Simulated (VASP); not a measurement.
Wanted: the native input for a VASP 6.6.1 run.

* Task: single point
* Functional: PBEsol
* Potentials or basis: VASP PAW PBE potentials, release 64 (Sn_d, Au)
* Cutoff: 520 eV
* k mesh: 9 × 9 × 9
* Occupations: gaussian, width 0.1 eV
* Spin: no spin polarisation
* Dipole correction: no
* Further INCAR settings: ALGO = Fast; EDIFF = 1e-06; NBANDS = 44

The structure of SnAu5 (e600) lies in POSCAR:

```
SnAu5
1.0
    2.5398496228      1.4663828634      4.7991859862
   -2.5398496228      1.4663828634      4.7991859862
    0.0000000000     -2.9327657268      4.7991859862
Sn Au
1 5
Direct
    0.0000000000      0.0000000000      0.0000000000
    0.6705482707      0.6705482707      0.6705482707
    0.3294517293      0.3294517293      0.3294517293
    0.5000000000      0.1726206605      0.8273793395
    0.8273793395      0.5000000000      0.1726206605
    0.1726206605      0.8273793395      0.5000000000
```

The input as run:

INCAR

```
SYSTEM = SnAu5
ALGO = Fast ; EDIFF = 1E-6
ENCUT = 520 ; GGA = PS
ISIF = 2 ; ISMEAR = 0
LASPH = .True. ; LCHARG = .False.
LREAL = .False. ; LWAVE = .False.
NBANDS = 44 ; NELM = 100
PREC = Accurate ; SIGMA = 0.1
```

KPOINTS

```
k-points
0
Gamma
  9 9 9
  0 0 0
```

Potentials or basis: VASP PAW PBE potentials, release 64 (Sn_d, Au).

Run with:

```bash
$ cat potpaw_PBE.64/Sn_d/POTCAR potpaw_PBE.64/Au/POTCAR > POTCAR
$ mpirun -np 1 vasp_std > vasp.out
```

It gave:

The pressure is -0.2 GPa and the band gap on the k mesh is none (metal or under the smearing width).

Caveat: the PAW data sets were made with another functional, which shifts forces and pressure a little.

Wall time 4.8 min on 1 thread of Intel(R) Xeon(R) 6975P-C (Granite Rapids), on a shared host, peak memory 0.48 GiB.
